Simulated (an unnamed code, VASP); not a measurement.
# Cross-check of SnGe7 (Ge0.86Sn0.14, diamond) between VASP and the unnamed code, part 2 of 2

Aim: how closely do two programs agree when they are given the same cell, functional and k mesh? The cell is invented: As first built, before any earlier steps moved the atoms or strained the cell (in the runner's words): 1x2x2 conventional cells of the Ge type (32 atoms: 28 Ge, 4 Sn); Ge/Sn share their sites, the best of 600 random draws by like-pair counts in two shells; start lattice by linear mixing of the end members' cells; atoms moved at random by 0.02 A. It may not be a known or stable phase. The structure shown is the start of the unnamed-code relaxation below; VASP solves that cell, so the two are compared at the walk's first step.

VASP 6.6.1 and the unnamed code.

So far: The structure; the unnamed code: relaxation, r2SCAN.

## Step 3: VASP: single point, r2SCAN, start cell

Level of this step: r2SCAN; plane waves and PAW (Ge_d, Sn_d); invented cell (VASP).

The same cell, functional, mesh and smearing now go to VASP, with its own data sets.

Lines of VASP's logs that name or quote its potential files are left out.

INCAR reads:

```
SYSTEM = SnGe7
PREC = Accurate
ENCUT = 450
EDIFF = 1E-06
NELM = 120
ISMEAR = -1
SIGMA = 0.01
LREAL = Auto
ALGO = Normal
METAGGA = R2SCAN
LASPH = .TRUE.
NBANDS = 260
LORBIT = 11
LWAVE = .FALSE.
LCHARG = .FALSE.
ISIF = 2
ISYM = 0
GGA_COMPAT = .FALSE.
EFERMI = MIDGAP
LMIXTAU = .TRUE.
KPAR = 4
```

POSCAR reads:

```
SnGe7
1.0
    5.7796900000      0.0021100000      0.0006400000
    0.0042100000     11.5699400000      0.0010900000
    0.0012900000      0.0010900000     11.5796000000
Ge Sn
28 4
Direct
    0.0041485645      0.9983216123      0.2477900078
    0.2489827331      0.3773340524      0.1305510861
    0.9997124521      0.2501373967      0.0146194630
    0.2370487513      0.1324293097      0.3675778041
    0.5125730016      0.9921062571      0.0078923760
    0.7477276840      0.3757593793      0.3750657947
    0.4987145906      0.2522117876      0.2499659670
    0.7479322541      0.1222806149      0.1307202354
    0.9715776776      0.9997569239      0.7544464796
    0.2526276983      0.3782035769      0.6185901133
    0.0016237925      0.2547077641      0.4981883078
    0.4979126415      0.2532462620      0.7388515404
    0.7613960833      0.1329230329      0.6256319580
    0.9976611544      0.4996586815      0.2513486536
    0.2527926730      0.8725999287      0.1264108500
    0.0029834952      0.7493636472      0.0011642271
    0.2517264224      0.6217976904      0.3732910580
    0.4855041815      0.5051164750      0.0075942779
    0.7624935664      0.8675233338      0.3653378704
    0.4988038832      0.7475039739      0.2489866650
    0.7492279671      0.6251788455      0.1260526313
    0.0174768074      0.5058930511      0.7439235717
    0.9889544324      0.7398808210      0.4922933952
    0.2516285253      0.6253024697      0.8779886506
    0.5009875660      0.4999075168      0.4981117196
    0.7488287029      0.8708913166      0.8804510931
    0.5136433910      0.7414895150      0.7587276801
    0.7496557852      0.6218475547      0.6232376253
    0.2529631696      0.1231561327      0.8781481108
    0.5102084895      0.0043290648      0.4921472890
    0.7511949659      0.3790304843      0.8761620515
    0.2372683457      0.8668162692      0.6304020276
```

KPOINTS reads:

```
Points of the shifted mesh
12
Reciprocal
 0.0000000000  0.2500000000  0.2500000000 1
 0.0000000000  0.2500000000  0.7500000000 1
 0.0000000000  0.7500000000  0.2500000000 1
 0.0000000000  0.7500000000  0.7500000000 1
 0.3333333333  0.2500000000  0.2500000000 1
 0.3333333333  0.2500000000  0.7500000000 1
 0.3333333333  0.7500000000  0.2500000000 1
 0.3333333333  0.7500000000  0.7500000000 1
 0.6666666667  0.2500000000  0.2500000000 1
 0.6666666667  0.2500000000  0.7500000000 1
 0.6666666667  0.7500000000  0.2500000000 1
 0.6666666667  0.7500000000  0.7500000000 1
```

Potentials, in the order of the species: Ge_d and Sn_d (PBE family, release 64).

Launch:

```bash
mpirun -np 4 vasp_std
```

Numbers of over 12 decimals in the logs are rounded to 6 here.

What it wrote:

```text
[banner, memory and clock lines left out]
running    4 mpi-ranks, on    1 nodes
[...]
|                                                                             |
|               ----> ADVICE to this user running VASP <----                  |
|                                                                             |
|     You enforced a specific xc type in the INCAR file but a different       |
|     [... a line on the potential file left out ...]
|     I HOPE YOU KNOW WHAT YOU ARE DOING!                                     |
|                                                                             |

 LDA part: xc-table for (None), standard interpolation
 POSCAR, INCAR and KPOINTS ok, starting setup
[...]
entering main loop
       N       E                     dE             d eps       ncg     rms          rms(c)
DAV:   1     0.722254323275E+04    0.72225E+04   -0.16877E+05  6816   0.432E+03
DAV:   2     0.137687851875E+04   -0.58457E+04   -0.56556E+04  6240   0.109E+03
DAV:   3    -0.250508143752E+03   -0.16274E+04   -0.15594E+04  6280   0.316E+02
DAV:   4    -0.513321422493E+03   -0.26281E+03   -0.24792E+03  6972   0.126E+02
[...]
DAV:  21    -0.486380589413E+03    0.12380E-05   -0.17842E-06  3648   0.985E-03    0.137E-03
DAV:  22    -0.486380591521E+03   -0.21082E-05   -0.17095E-06  4320   0.126E-02    0.705E-04
DAV:  23    -0.486380590804E+03    0.71667E-06   -0.55352E-07  3304   0.817E-03
   1 F= -.48638059E+03 E0= -.48638059E+03  d E =-.124818E-11
```

Hardware: 4 MPI ranks of Intel Xeon Platinum 8488C (Sapphire Rapids), shared host.

Parts of OUTCAR (step 3):

```text
  Total       -0.0975367     -0.3629800     -0.2330009     -0.2840325      0.0748629      0.0539471
  in kB       -0.2018132     -0.7510418     -0.4821021     -0.5876915      0.1548988      0.1116219
  external PRESSURE =      -0.4783190 kB  Pullay stress =       0.0000000 kB

 POSITION                                       TOTAL-FORCE (eV/Angst)
 -----------------------------------------------------------------------------------
      0.02850     11.55080      2.87040        -0.012669      0.005721      0.004209
      1.44080      4.36640      1.51230        -0.008793     -0.006284      0.005451
      5.77910      2.89620      0.17020         0.007850      0.000798     -0.006817
      1.37110      1.53310      4.25670         0.016617     -0.008435      0.004407
      2.96670     11.47970      0.09280        -0.007408      0.001278     -0.009791
      4.32370      4.34950      4.34400        -0.001180      0.002456      0.007171
      2.88380      2.91940      2.89510        -0.010593     -0.000004      0.002475
      4.32350      1.41650      1.51430         0.022604     -0.003296     -0.005945
      5.62060     11.57000      8.73790         0.011671     -0.004045      0.009858
      1.46250      4.37700      7.16360         0.006250     -0.000655      0.007995
      0.01110      2.94750      5.76910         0.001114      0.005595      0.002051
      2.87980      2.93190      8.55620         0.015536     -0.002286     -0.016124
      4.40200      1.54020      7.24520        -0.013574     -0.002769     -0.007878
      5.76860      5.78340      2.91170         0.012343     -0.006293     -0.002254
[...]
-----------------------------------------------------------------------------------
    total drift:                               -0.006546      0.039587      0.022672

  FREE ENERGIE OF THE ION-ELECTRON SYSTEM (eV)
  ---------------------------------------------------
  free  energy   TOTEN  =      -486.3805908043 eV

  energy  without entropy=     -486.3805908043  energy(sigma->0) =     -486.38059080

[... 3 further parts left out ...]
[key lines of the parts left out:]
E-fermi :   5.1062
```

The run ends at a pressure of -0.05 GPa, with forces up to 0.024 eV/Å.

## Step 4: Side by side

Known differences besides the potentials themselves: VASP keeps PBE cores, the unnamed code makes them for the functional; the cutoff is 500 eV in the unnamed code and 450 eV in VASP (PREC = Accurate, projectors in real space). Total energies have different zeros and are not compared.

The largest component of a force difference here is 8 meV/Å.

## Step 5: What came out

| Quantity | Value |
| --- | --- |
| r.m.s. force difference (single point, r2SCAN, start cell) | 3.9 meV/Å |

**Reading.** The r.m.s. force difference is 3.9 meV/Å (single point, r2SCAN, start cell), within the 12 meV/Å picked in this series as the mark of a large difference. How closely two codes agree says nothing of how well the functional describes the real material.

[Lines on the potential files, build, host, timing and source positions are cut from VASP's logs without a mark.]

[Logs are printed without paths, hosts, clocks, repeated set-up lines and the standing remarks that a program may print on its own settings, such as how far it seeks lower states.]

[Hosts, paths, dates, database ids (printed as entryN), source tags and the programs' standing remarks are cut or masked in the printed files.]

[VASP runs that did not converge can be left out without a line of their own.]
